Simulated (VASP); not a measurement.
# CuPt (R-3m) in VASP: further runs

CuPt is run at these levels: PBEsol; tasks: single point.

All numbers are computed with VASP 6.6.1; they aren't measurements. Logs are shortened: lines on timing, memory, paths and dates and some standing lists are left out, and cuts for length are marked.

## (1) The cell of the first run

It takes space group R-3m (No. 166, trigonal). The conventional cell has a = 2.650 Å, b = 2.650 Å, c = 12.427 Å, α = 90.00°, β = 90.00°, γ = 120.00°. Within 3.4 Å of Cu (site symmetry -3m) lie 6 Pt at 2.58 Å and 6 Cu at 2.65 Å. Pt (site symmetry -3m) has 6 Cu at 2.58 Å and 6 Pt at 2.65 Å within 3.4 Å.

## (2) Single point, PBEsol (12.60 Å³/atom)

The input, INCAR:

```
SYSTEM = CuPt
ALGO = Fast
EDIFF = 1E-7
ENCUT = 520
GGA = PS
ISIF = 2
ISMEAR = 0
LASPH = .True.
LCHARG = .False.
LREAL = .False.
LWAVE = .False.
NBANDS = 18
NELM = 60
PREC = Accurate
SIGMA = 0.1
```

The input, KPOINTS:

```
k-points
0
Gamma
  18 18 18
  0 0 0
```

The input, POSCAR:

```
CuPt
1.0
    1.3251567984      0.7650796343      4.1423900381
   -1.3251567984      0.7650796343      4.1423900381
    0.0000000000     -1.5301592685      4.1423900381
Cu Pt
1 1
Direct
    0.0000000000      0.0000000000      0.0000000000
    0.5000000000      0.5000000000      0.5000000000
```

Potentials or basis: VASP PAW PBE potentials, release 64 (Cu, Pt).

The run is started by

```console
cat potpaw_PBE.64/Cu/POTCAR potpaw_PBE.64/Pt/POTCAR > POTCAR
mpirun -np 1 vasp_std > vasp.out
```

OUTCAR:

```text
SYSTEM = CuPt
   EDIFF = 1E-7
   ENCUT = 520
   GGA = PS
   ISIF = 2
   ISMEAR = 0
   LASPH = .True.
   LREAL = .False.
   NELM = 60
   PREC = Accurate

 ion  position               nearest neighbor table
   1  0.000  0.000  0.000-   2 2.58   2 2.58   2 2.58   2 2.58   2 2.58   2 2.58
   2  0.500  0.500  0.500-   1 2.58   1 2.58   1 2.58   1 2.58   1 2.58   1 2.58

  LATTYP: Found a trigonal (rhomboedric) cell.
 ALAT       =     4.4159690460
 COS(alpha) =     0.8199005060

  Lattice vectors:

 A1 = (   1.3251567984,   0.7650796343,   4.1423900381)
 A2 = (  -1.3251567984,   0.7650796343,   4.1423900381)
 A3 = (   0.0000000000,  -1.5301592685,   4.1423900381)

Analysis of symmetry for initial positions (statically):
=====================================================================
 Subroutine PRICEL returns:
 Original cell was already a primitive cell.

 Routine SETGRP: Setting up the symmetry group for a
 trigonal (rhombohedral) supercell.

 Subroutine GETGRP returns: Found 12 space group operations
 (whereof 12 operations were pure point group operations)
 out of a pool of 12 trial point group operations.

The static configuration has the point symmetry D_3d.

Analysis of symmetry for dynamics (positions and initial velocities):
=====================================================================
 Subroutine PRICEL returns:
 Original cell was already a primitive cell.

 Routine SETGRP: Setting up the symmetry group for a
 trigonal (rhombohedral) supercell.

 Subroutine GETGRP returns: Found 12 space group operations
 (whereof 12 operations were pure point group operations)
 out of a pool of 12 trial point group operations.

The dynamic configuration has the point symmetry D_3d.

 Subroutine INISYM returns: Found 12 space group operations
 (whereof 12 operations are pure point group operations),
 and found     1 'primitive' translations

----------------------------------------------------------------------------------------

                                     Primitive cell

  volume of cell :      25.1986

  direct lattice vectors                    reciprocal lattice vectors
     1.325156798  0.765079634  4.142390038     0.377313840  0.217842247  0.080468843
    -1.325156798  0.765079634  4.142390038    -0.377313840  0.217842247  0.080468843
     0.000000000 -1.530159269  4.142390038     0.000000000 -0.435684494  0.080468843

  length of vectors
     4.415969046  4.415969046  4.415969046     0.443053285  0.443053285  0.443053285

  position of ions in fractional coordinates (direct lattice)
     0.000000000  0.000000000  0.000000000
     0.500000000  0.500000000  0.500000000

  ion indices of the primitive-cell ions
   primitive index   ion index
                 1           1
                 2           2

----------------------------------------------------------------------------------------

 KPOINTS: k-points

Automatic generation of k-mesh.
 Grid dimensions read from file:
 generate k-points for:   18   18   18

 Generating k-lattice:

  Cartesian coordinates                     Fractional coordinates (reciprocal lattice)
     0.020961880  0.012102347  0.004470491     0.055555556  0.000000000  0.000000000
    -0.020961880  0.012102347  0.004470491     0.000000000  0.055555556  0.000000000
     0.000000000 -0.024204694  0.004470491     0.000000000  0.000000000  0.055555556

  Length of vectors
     0.024614071  0.024614071  0.024614071

  Shift w.r.t. Gamma in fractional coordinates (k-lattice)
     0.000000000  0.000000000  0.000000000

 Subroutine IBZKPT returns following result:
 ===========================================

 Found    580 irreducible k-points:

 Following reciprocal coordinates:
            Coordinates               Weight
  0.000000  0.000000  0.000000      1.000000
  0.055556  0.000000 -0.000000      6.000000
  0.111111  0.000000 -0.000000      6.000000
  0.166667 -0.000000 -0.000000      6.000000
  0.222222  0.000000 -0.000000      6.000000
  0.277778 -0.000000 -0.000000      6.000000
[... 16 lines left out ...]
 -0.277778  0.055556  0.000000     12.000000
 -0.222222  0.055556  0.000000     12.000000
 [... further k-points ...]
   k-points           NKPTS =    580   k-points in BZ     NKDIM =    580   number of bands    NBANDS=     18
   number of dos      NEDOS =    301   number of ions     NIONS =      2
   total plane-waves  NPLWV =  46656
   dimension x,y,z NGX =    36 NGY =   36 NGZ =   36
   dimension x,y,z NGXF=    72 NGYF=   72 NGZF=   72
   ions per type =               1   1
   NGX,Y,Z   is equivalent  to a cutoff of  13.55, 13.55, 13.55 a.u.
   NGXF,Y,Z  is equivalent  to a cutoff of  27.11, 27.11, 27.11 a.u.
 SYSTEM =  CuPt
   PREC   = accura    normal or accurate (medium, high low for compatibility)
   ISTART =      0    job   : 0-new  1-cont  2-samecut
   ICHARG =      2    charge: 1-file 2-atom 10-const
   ISPIN  =      1    spin polarized calculation?
   LNONCOLLINEAR =      F non collinear calculations
   LSORBIT =      F    spin-orbit coupling
   LASPH  =      T    aspherical Exc in radial PAW
   ENCUT  =  520.0 eV  38.22 Ry    6.18 a.u.   8.21  8.21  8.21*2*pi/ulx,y,z
   NELM   =     60;   NELMIN=  2; NELMDL= -5     # of ELM steps
   EDIFF  = 0.1E-06   stopping-criterion for ELM
   LREAL  =      F    real-space projection
   EDIFFG = 0.1E-05   stopping-criterion for IOM
   NSW    =      0    number of steps for IOM
   IBRION =     -1    ionic relax: 0-MD 1-quasi-New 2-CG
   NFREE  =      0    steps in history (QN), initial steepest desc. (CG)
   ISIF   =      2    stress and relaxation
   ISYM   =      2    0-nonsym 1-usesym 2-fastsym
   POTIM  = 0.5000    time-step for ionic-motion
   TEBEG  =    0.0;   TEEND  =   0.0 temperature during run
   PSTRESS=    0.0 pullay stress
   NELECT =      21.0000    total number of electrons
   NUPDOWN=      -1.0000    fix difference up-down
   EMIN   =  10.00;   EMAX   =-10.00  energy-range for DOS
   EFERMI =   0.00;   METHOD = LEGACY
   ISMEAR =     0;   SIGMA  =   0.10  broadening in eV -4-tet -1-fermi 0-gaus
   EFERMI_NEDOS =   21; number of points for ismear=-14 and -15
   IALGO  =     68    algorithm
   IMIX   =      4    mixing-type and parameters
     AMIX     =   0.40;   BMIX     =  1.00
     AMIX_MAG =   1.60;   BMIX_MAG =  1.00
  volume/ion in A,a.u.               =      12.60        85.02
  Fermi-wavevector in a.u.,A,eV,Ry     =   1.540598  2.911307 32.292624  2.373441
  Thomas-Fermi vector in A             =   2.646662
   LORBIT       =      0    0 simple, 1 ext, 2 COOP (PROOUT), +10 PAW based schemes
   GGA     = PS    functional components
   LHFCALC =     F    Hartree Fock is set to
   AEXX    =    0.0000 exact exchange contribution
   IVDW    =     0    specifies the selected vdW correction
   LEPSILON=     F    determine dielectric tensor
   LRPA    =     F    only Hartree local field effects (RPA)
 non-spin polarized calculation
 RMM-DIIS sequential band-by-band and
 Gauss-broadening in eV      SIGMA  =   0.10
  energy-cutoff  :      520.00
  volume of cell :       25.20
 maximum number of plane-waves:       697
 NGX is ok and might be reduce to    36
   NGX = 17   NGY = 17   NGZ = 17

 number of electron      21.0000003 magnetization

 Free energy of the ion-electron system (eV)
  ---------------------------------------------------
  ext. energy  EPLUGINS =         0.00000000
  ---------------------------------------------------
  free energy    TOTEN  =       -11.50358573 eV

  energy without entropy =      -11.49679348  energy(sigma->0) =      -11.50018961

 E-fermi :  10.4384     XC(G=0): -13.6704

 val. band max:       10.4379833870   @ k =  -0.1667   0.2222   0.1667
 cond. band min:      10.4404676796   @ k =  -0.4444   0.3333   0.1667
 fundamental gap:      0.0024842926
 Fermi energy:        10.4384130565

 k-point     1 :       0.0000    0.0000    0.0000
  band No.  band energies     occupation
      1      -0.0710      2.00000
      2       3.5055      2.00000
      3       6.2838      2.00000
      4       6.2838      2.00000
      5       7.3269      2.00000
      6       7.3269      2.00000
[... 10 lines left out ...]
     17      29.7614      0.00000
     18      33.9388      0.00000

 k-point     2 :       0.0556    0.0000   -0.0000
  band No.  band energies     occupation
      1       0.0512      2.00000
      2       3.5922      2.00000
      3       6.2125      2.00000
      4       6.3718      2.00000
      5       7.2651      2.00000
      6       7.3506      2.00000
[... 10 lines left out ...]
     17      29.6259      0.00000
     18      33.0763      0.00000

 k-point     3 :       0.1111    0.0000   -0.0000
  band No.  band energies     occupation
      1       0.4086      2.00000
      2       3.8406      2.00000
      3       6.0222      2.00000
      4       6.6242      2.00000
      5       7.0575      2.00000
      6       7.4218      2.00000
[... 10 lines left out ...]
     17      29.2519      0.00000
     18      31.5667      0.00000

 k-point     4 :       0.1667   -0.0000   -0.0000
  band No.  band energies     occupation
      1       0.9708      2.00000
      2       4.1995      2.00000
      3       5.7970      2.00000
      4       6.6684      2.00000
      5       6.9945      2.00000
      6       7.5475      2.00000
[... 10 lines left out ...]
     17      28.8300      0.00000
     18      30.2462      0.00000

 k-point     5 :       0.2222    0.0000   -0.0000
  band No.  band energies     occupation
      1       1.6783      2.00000
      2       4.5046      2.00000
      3       5.7317      2.00000
      4       6.1823      2.00000
      5       7.3561      2.00000
      6       7.4786      2.00000
[... 10 lines left out ...]
     17      28.4366      0.00000
     18      30.0445      0.00000

 k-point     6 :       0.2778   -0.0000   -0.0000
  band No.  band energies     occupation
      1       2.4174      2.00000
      2       4.5651      2.00000
      3       5.6686      2.00000
      4       6.1158      2.00000
      5       7.2637      2.00000
      6       7.5799      2.00000
[... 10 lines left out ...]
     17      27.7537      0.00000
     18      30.1869      0.00000

 k-point     7 :       0.3333    0.0000   -0.0000
  band No.  band energies     occupation
      1       2.9693      2.00000
      2       4.6137      2.00000
      3       5.3770      2.00000
      4       6.5654      2.00000
      5       7.0989      2.00000
      6       7.4646      2.00000
[... 10 lines left out ...]
     17      27.1640      0.00000
     18      28.8505      0.00000

 k-point     8 :       0.3889   -0.0000   -0.0000
  band No.  band energies     occupation
      1       3.1554      2.00000
      2       4.6796      2.00000
      3       5.4824      2.00000
      4       6.8061      2.00000
      5       6.9710      2.00000
      6       7.4146      2.00000
[... 10 lines left out ...]
     17      26.7622      0.00000
     18      27.6815      0.00000
[... 229 lines left out ...]
     17      25.5559      0.00000
     18      27.1666      0.00000

 k-point    20 :      -0.4444    0.0556    0.0000
  band No.  band energies     occupation
      1       3.2396      2.00000
      2       4.6024      2.00000
      3       6.0619      2.00000
      4       6.7099      2.00000
      5       6.8615      2.00000
      6       7.3160      2.00000
[... 10 lines left out ...]
     17      25.9240      0.00000
     18      27.2643      0.00000

 k-point    21 :      -0.3889    0.0556    0.0000
  band No.  band energies     occupation
      1       3.2548      2.00000
      2       4.7032      2.00000
      3       5.5758      2.00000
      4       6.8086      2.00000
      5       6.9738      2.00000
      6       7.2818      2.00000
[... 10 lines left out ...]
     17      26.5438      0.00000
     18      27.9336      0.00000

 k-point    22 :      -0.3333    0.0556    0.0000
  band No.  band energies     occupation
      1       3.1827      2.00000
      2       4.7594      2.00000
      3       5.2183      2.00000
      4       6.6784      2.00000
      5       7.1128      2.00000
      6       7.2678      2.00000
[... 10 lines left out ...]
     17      27.3485      0.00000
     18      28.6917      0.00000

 k-point    23 :      -0.2778    0.0556    0.0000
  band No.  band energies     occupation
      1       2.7906      2.00000
      2       4.6364      2.00000
      3       5.4134      2.00000
      4       6.2682      2.00000
      5       7.2291      2.00000
      6       7.3619      2.00000
[... 10 lines left out ...]
     17      28.1568      0.00000
     18      29.5551      0.00000

 k-point    24 :      -0.2222    0.0556    0.0000
  band No.  band energies     occupation
      1       2.1013      2.00000
      2       4.6326      2.00000
      3       5.7003      2.00000
      4       5.9351      2.00000
      5       7.3719      2.00000
      6       7.3943      2.00000
[... 10 lines left out ...]
     17      28.8068      0.00000
     18      30.0361      0.00000

 [... further k-points ...]
[... 5 lines left out ...]
  --------------------------------------------------------------------------------------
  -------------------------------------------------------------------------------------
  Total        2.6112903      2.6112903      2.6519421      0.0000000      0.0000000      0.0000000
  in kB      166.0311575    166.0311575    168.6158804      0.0000000      0.0000000      0.0000000
  external PRESSURE =     166.8927318 kB  Pullay stress =       0.0000000 kB

 VOLUME and BASIS-vectors are now :
 -----------------------------------------------------------------------------
  energy-cutoff  :      520.00
  volume of cell :       25.20
      direct lattice vectors                 reciprocal lattice vectors
     1.325156798  0.765079634  4.142390038     0.377313840  0.217842247  0.080468843
    -1.325156798  0.765079634  4.142390038    -0.377313840  0.217842247  0.080468843
     0.000000000 -1.530159269  4.142390038     0.000000000 -0.435684494  0.080468843

 POSITION                                       TOTAL-FORCE (eV/Angst)
 -----------------------------------------------------------------------------------
      0.00000      0.00000      0.00000         0.000000      0.000000      0.000000
      0.00000      0.00000      6.21359        -0.000000     -0.000000     -0.000000
 -----------------------------------------------------------------------------------
    total drift:                                0.000000      0.000000      0.000000

  FREE ENERGIE OF THE ION-ELECTRON SYSTEM (eV)
  ---------------------------------------------------
  free  energy   TOTEN  =       -11.5035857339 eV

  energy  without entropy=      -11.4967934796  energy(sigma->0) =      -11.50018961
```

It took 28 min on 1 thread of Intel Xeon 8259CL, shared host; peak memory 0.45 GiB.

What came out:

- Free energy: -11.5036 eV
- Pressure: 16.7 GPa
- Band gap on the k mesh: zero (an odd number of electrons rules out a gap without spin polarisation)

Levels at points of the mesh, in eV from the Fermi level:
```
           k point  band 8  band 9  band 10  band 11  band 12  band 13  band 14  band 15
(0.00, 0.00, 0.00)   -1.94   -1.94    -0.41    -0.35    -0.35     6.41    15.27    18.74
(0.50, 0.00, 0.00)   -2.14   -1.54     0.60     0.98     3.68     6.68     9.36    12.23
(0.50, 0.50, 0.00)   -0.99   -0.50    -0.16     0.64     1.70     5.73     9.24    11.82
(0.50, 0.50, 0.50)   -2.68   -2.12    -2.12    -1.14    -1.14    12.79    15.77    16.62
```

Caveat: the cell stands under pressure; the PAW data sets were made with another functional, which shifts forces and pressure a little; spin-orbit coupling is left out, which moves the levels of the heavy elements.

## (3) Single point, PBEsol (13.00 Å³/atom)

This run uses another cell than the first one, of 13.00 Å³/atom.

The input, INCAR:

```
PREC = Accurate ; ENCUT = 520
EDIFF = 1E-6 ; ISMEAR = 0
SIGMA = 0.1 ; LREAL = F
LASPH = T ; NELM = 60
ALGO = Fast ; ISIF = 2
LWAVE = F ; LCHARG = T
GGA = PS ; LELF = T
LVHAR = T ; NBANDS = 18
```

The input, KPOINTS:

```
Automatic mesh
0
Gamma
  18 18 18
```

The input, POSCAR:

```
CuPt
1.0
    1.3378570374      0.7724121207      4.1938219877
   -1.3378570374      0.7724121207      4.1938219877
    0.0000000000     -1.5448242414      4.1938219877
Cu Pt
1 1
Direct
    0.0000000000      0.0000000000      0.0000000000
    0.5000000000      0.5000000000      0.5000000000
```

Potentials or basis: VASP PAW PBE potentials, release 64 (Cu, Pt).

The run is started by

```console
cat potpaw_PBE.64/Cu/POTCAR potpaw_PBE.64/Pt/POTCAR > POTCAR
mpirun -np 1 vasp_std > vasp.out
```

OUTCAR:

```text
PREC = Accurate
   ENCUT = 520
   EDIFF = 1E-6
   ISMEAR = 0
   LREAL = F
   LASPH = T
   NELM = 60
   ISIF = 2
   GGA = PS

 ion  position               nearest neighbor table
   1  0.000  0.000  0.000-   2 2.60   2 2.60   2 2.60   2 2.60   2 2.60   2 2.60
   2  0.500  0.500  0.500-   1 2.60   1 2.60   1 2.60   1 2.60   1 2.60   1 2.60

  LATTYP: Found a trigonal (rhomboedric) cell.
 ALAT       =     4.4692980211
 COS(alpha) =     0.8207864758

  Lattice vectors:

[... 192 lines left out ...]
      4       5.9387      2.00000
      5       6.9403      2.00000
      6       6.9403      2.00000
[... 481 lines left out ...]
      5       6.9827      2.00000
      6       6.9955      2.00000
[... 10 lines left out ...]
     17      28.0515      0.00000
     18      29.2413      0.00000

 [... further k-points ...]
[... 5 lines left out ...]
  --------------------------------------------------------------------------------------
  -------------------------------------------------------------------------------------
  Total        1.1885774      1.1885774      1.2049197     -0.0000000     -0.0000000      0.0000000
  in kB       73.2348894     73.2348894     74.2418281     -0.0000000     -0.0000000      0.0000000
  external PRESSURE =      73.5705356 kB  Pullay stress =       0.0000000 kB

 VOLUME and BASIS-vectors are now :
 -----------------------------------------------------------------------------
  energy-cutoff  :      520.00
  volume of cell :       26.00
      direct lattice vectors                 reciprocal lattice vectors
     1.337857037  0.772412121  4.193821988     0.373732010  0.215774277  0.079481994
    -1.337857037  0.772412121  4.193821988    -0.373732010  0.215774277  0.079481994
     0.000000000 -1.544824241  4.193821988     0.000000000 -0.431548553  0.079481994

 POSITION                                       TOTAL-FORCE (eV/Angst)
 -----------------------------------------------------------------------------------
      0.00000      0.00000      0.00000         0.000000     -0.000000      0.000000
      0.00000      0.00000      6.29073        -0.000000      0.000000     -0.000000
 -----------------------------------------------------------------------------------
    total drift:                                0.000000      0.000000      0.000000

  FREE ENERGIE OF THE ION-ELECTRON SYSTEM (eV)
  ---------------------------------------------------
  free  energy   TOTEN  =       -11.5647928376 eV

  energy  without entropy=      -11.5578308234  energy(sigma->0) =      -11.56131183
```

OSZICAR:

```text
N       E                     dE             d eps       ncg     rms          rms(c)
DAV:   1     0.116015061554E+03    0.11602E+03   -0.10382E+04 23094   0.166E+03
DAV:   2    -0.772436563328E+01   -0.12374E+03   -0.11499E+03 21240   0.289E+02
[... 10 lines left out ...]
RMM:  13    -0.115649541873E+02   -0.10333E-03   -0.17557E-04 29690   0.160E-01    0.201E-01
RMM:  14    -0.115648070551E+02    0.14713E-03   -0.14749E-04 25059   0.176E-01    0.589E-02
RMM:  15    -0.115647905411E+02    0.16514E-04   -0.96263E-05 24357   0.998E-02    0.391E-02
RMM:  16    -0.115647928429E+02   -0.23018E-05   -0.21161E-05 26352   0.436E-02    0.308E-02
RMM:  17    -0.115647960926E+02   -0.32497E-05   -0.64431E-06 21899   0.354E-02    0.178E-02
RMM:  18    -0.115647927036E+02    0.33890E-05   -0.43651E-06 21565   0.329E-02    0.949E-03
RMM:  19    -0.115647928376E+02   -0.13402E-06   -0.15163E-06 13508   0.949E-03
   1 F= -.11564793E+02 E0= -.11561312E+02  d E =-.696201E-02
```

It took 25 min on 1 thread of Intel Xeon 8259CL, shared host; peak memory 0.46 GiB.

Results:

* Free energy: -11.5648 eV
* Pressure: 7.4 GPa
* Band gap on the k mesh: zero (an odd number of electrons rules out a gap without spin polarisation)

Caveat: the cell stands under pressure; the PAW data sets were made with another functional, which shifts forces and pressure a little; spin-orbit coupling is left out, which moves the levels of the heavy elements.

(Continued in part 2 of 3.)
